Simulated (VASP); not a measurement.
# A VASP study of Ba2YRuO6 (r2SCAN): structure first, properties next, part 2 of 2

What structure does Ba2YRuO6 take at this level, and what are its properties? The start is a cell from a database of measured crystal structures.

VASP 6.6.1; r2SCAN, no spin polarisation; plane waves and PAW (Ba_sv, Y_sv, Ru_pv, O).

Still holding for the runs below: This run has no spin polarisation, although Ru can carry a moment. Its electron count is odd, so without a moment it is a metal by construction.

So far. Step 4 (Single point with fields (r2SCAN)): In this run the pressure is 0.03 GPa, small enough to go on. Step 5 (Band structure (r2SCAN)): There is no gap at this level. The relaxed cell has a = 8.353 Å (conventional setting).

## 6. Density of states (r2SCAN) (continued)

The DOS at the Fermi level is high for the number of transition-metal atoms. It is one value on this mesh and may be a narrow spike; if it stands, a magnetic instability is possible, which a run without spin can't show. With tetrahedra the forces and stress of a metal are not exact derivatives of the energy.

This step gave:

* SCF cycles: 16
* irreducible k-points: 29
* free energy (TOTEN): -160.9771 eV
* Fermi energy: 4.039 eV
* pressure: 0.02517 GPa
* DOS at the Fermi level: 14.07 states/eV/cell

The density of states has structure finer than the step of the table below, so its rows give means over 1 eV, whole bins alone (the curve runs from -12.0 to 5.21 eV). Peaks (eV: height): total -5.1: 23.2, -3.8: 13.1, -2.5: 17.2, 0.0: 13.2; O p -5.1: 8.47, -3.8: 7.49, -3.3: 7.23, -2.5: 11.3; Ru d -6.2: 3.13, -5.1: 7.08, -0.2: 4.29, 0.0: 7.42; Y d -6.2: 0.501, -4.1: 0.453, -3.3: 0.554, 3.5: 0.480; Y p -5.8: 0.213, -3.8: 0.609, -2.4: 0.336, 4.1: 0.381.

States under -12.0 eV and over 5.2 eV are left out. Density of states against energy, zero at the Fermi level; means over each step; 7 of 10 lines; values in states/eV/cell:

```tsv
energy (eV)	total	O p	Ru d	Y d	Y p	Ba d	Ru p
-7	0	0	0	0	0	0	0
-6	5.21	2.19	1.74	0.198	0.0996	0.0225	0.00455
-5	6.87	2.75	1.67	0.129	0.0928	0.0619	0.0130
-4	5.87	3.35	0.0497	0.238	0.230	0.0834	0.284
-3	8.66	5.28	0.0557	0.242	0.105	0.158	0.0599
-2	9.41	6.41	0.0554	0.0891	0.142	0.0987	0.0336
-1	0.332	0.0561	0.197	0.0144	1.8e-4	0.00560	6.9e-6
0	5.68	1.44	3.20	0.0653	0.00996	0.0709	1.2e-4
1	0	0	0	0	0	0	0
2	0	0	0	0	0	0	0
3	0.761	0.138	0.409	0.0816	0.0117	0.0104	3.6e-4
4	3.61	0.773	1.72	0.165	0.165	0.235	0.00227
```

The finer mesh and the other smearing move the Fermi level by +0.01 eV from the 6×6×6 run, a small shift, which tests the Fermi level alone. Of the states within 0.3 eV of the Fermi level, the largest shares in the PAW spheres are Ru d 56 % and O p 26 %. The rest lies in smaller channels or between the spheres.

## 7. Electric field gradients (r2SCAN)

Field gradients probe how far the charge around each nucleus departs from cubic symmetry; LASPH keeps the non-spherical terms inside the spheres.

INCAR reads:

```
SYSTEM = Ba2YRuO6
PREC = Accurate
ENCUT = 520
EDIFF = 1E-07
NELM = 100
ISMEAR = 0
SIGMA = 0.05
LREAL = .FALSE.
ALGO = Normal
METAGGA = R2SCAN
LASPH = .TRUE.
NBANDS = 50
LORBIT = 11
LWAVE = .FALSE.
LCHARG = .FALSE.
KPAR = 8
LEFG = .TRUE.
```

POSCAR reads:

```
Ba2YRuO6
1.0
    0.0000000000      4.1767343012      4.1767343012
    4.1767343012      0.0000000000      4.1767343012
    4.1767343012      4.1767343012      0.0000000000
Ba Y Ru O
2 1 1 6
Direct
    0.2500000000      0.2500000000      0.2500000000
    0.7500000000      0.7500000000      0.7500000000
    0.0000000000      0.0000000000      0.0000000000
    0.5000000000      0.5000000000      0.5000000000
    0.7342083481      0.2657916519      0.2657916519
    0.2657916519      0.7342083481      0.2657916519
    0.2657916519      0.7342083481      0.7342083481
    0.7342083481      0.2657916519      0.7342083481
    0.2657916519      0.2657916519      0.7342083481
    0.7342083481      0.7342083481      0.2657916519
```

KPOINTS reads:

```
Automatic mesh
0
Gamma
6 6 6
0 0 0
```

Potentials, in the order of the species: Ba_sv, Y_sv, Ru_pv and O (PBE family, release 64).

The run is started by

```sh
> mpirun -np 8 vasp_std
```

It took 3.5 min on 8 MPI ranks of Intel Xeon Platinum 8259CL at 2.50GHz (Skylake/Cascade Lake), shared host; peak memory 3.5 GiB.

This step gave:

```yaml
bands: 50
irreducible_k_points: 16
free_energy_toten: -160.9841 eV
fermi_energy: 4.030 eV
pressure: 0.02371 GPa
```

Electric field gradients, by row:

```tsv
atom	Vxx (V/Å²)	Vyy (V/Å²)	Vzz (V/Å²)	asymmetry
Ba1	-0.001	-0.001	0.001	-
Ba2	-0.001	-0.001	0.001	-
Y3	0	0	0	-
Ru4	0.001	0.001	-0.002	-
O5	-17.9	-17.9	35.81	0
O6	-17.9	-17.9	35.81	0
O7	-17.9	-17.9	35.81	0
O8	-17.9	-17.9	35.81	0
O9	-17.9	-17.9	35.81	0
O10	-17.9	-17.9	35.81	0
```

The largest gradient, 35.81 V/Å², sits on O5 and like sites; times the quadrupole moment of a nucleus that has one, it gives the coupling that NMR and NQR see.

## 8. Bands along the symmetry lines (r2SCAN), changed input

Levels along the symmetry lines show where the bands peak and cross; KPOINTS_OPT computes them in the converged potential. Some settings are moved from the usual, to see what they do.

INCAR reads:

```
SYSTEM = Ba2YRuO6
PREC = Accurate
ENCUT = 520
EDIFF = 1E-06
NELM = 100
ISMEAR = 0
SIGMA = 0.05
LREAL = .FALSE.
ALGO = Normal
METAGGA = R2SCAN
LASPH = .TRUE.
NBANDS = 64
LORBIT = 11
LWAVE = .FALSE.
LCHARG = .FALSE.
KPAR = 8
NELECT = 81.02
```

POSCAR is that of step 7.

KPOINTS is that of step 7.

KPOINTS_OPT reads:

```
Line mode
12
Line-mode
Reciprocal
  0.00000000   0.00000000   0.00000000 GAMMA
  0.50000000   0.00000000   0.50000000 X

  0.50000000   0.00000000   0.50000000 X
  0.50000000   0.25000000   0.75000000 W

  0.50000000   0.25000000   0.75000000 W
  0.37500000   0.37500000   0.75000000 K

  0.37500000   0.37500000   0.75000000 K
  0.00000000   0.00000000   0.00000000 GAMMA

  0.00000000   0.00000000   0.00000000 GAMMA
  0.50000000   0.50000000   0.50000000 L

  0.50000000   0.50000000   0.50000000 L
  0.62500000   0.25000000   0.62500000 U

  0.62500000   0.25000000   0.62500000 U
  0.50000000   0.25000000   0.75000000 W

  0.50000000   0.25000000   0.75000000 W
  0.50000000   0.50000000   0.50000000 L

  0.50000000   0.50000000   0.50000000 L
  0.37500000   0.37500000   0.75000000 K

  0.62500000   0.25000000   0.62500000 U
  0.50000000   0.00000000   0.50000000 X
```

The run is started by

```sh
> mpirun -np 8 vasp_std
```

It took 11 min on 8 MPI ranks; peak memory 4.3 GiB; 71 min of CPU time.

The run converged; its settings lie outside those of the reference runs, so its numbers are set aside.

Settings moved from the usual: NELECT = 81.02.

NELECT differs from the neutral count, so the cell is charged against a uniform background: another system, not a numerical setting.

## 9. Results

```json
{
 "relaxed volume": "14.57 Å³/atom",
 "relaxed conventional cell a, b, c": "8.353, 8.353, 8.353 Å",
 "space group after relaxing, within 0.02 Å": "Fm-3m (No. 225)",
 "band gap": "none, a metal",
 "DOS at the Fermi level": "14.1 states/eV/cell",
 "largest field gradient Vzz": "35.81 V/Å² on O5"
}
```

**Reading.** With r2SCAN, Ba2YRuO6 relaxes to 14.57 Å³/atom in space group Fm-3m (held by the symmetry of the run) and comes out as a metal. Against the listed cell the volume lies +0.5 %. Band structure (r2SCAN): Of the bands kept, 2 cross the Fermi level on this path. Spin-orbit coupling is left out, and with elements this heavy it would split and shift bands near the Fermi level. Magnetism was not tested. With an odd electron count and no spin the cell is a metal by construction. No search among competing phases was made, and a listed structure need not be the one stable at ambient conditions. All values are for a static lattice at zero temperature.

[Lines on the potential files, build, host, timing and source positions are cut from VASP's logs without a mark.]

[Logs are printed without paths, hosts, clocks, repeated set-up lines and the standing remarks that a program may print on its own settings, such as how far it seeks lower states.]

[Hosts, paths, dates, database ids (printed as entryN), source tags and the programs' standing remarks are cut or masked in the printed files.]

[A measured line is paired with the nearest computed mode of its activity, which favours agreement.]

[In band tables of VASP the shares of atoms and orbitals are scaled to a sum of 1 inside the atoms' spheres.]
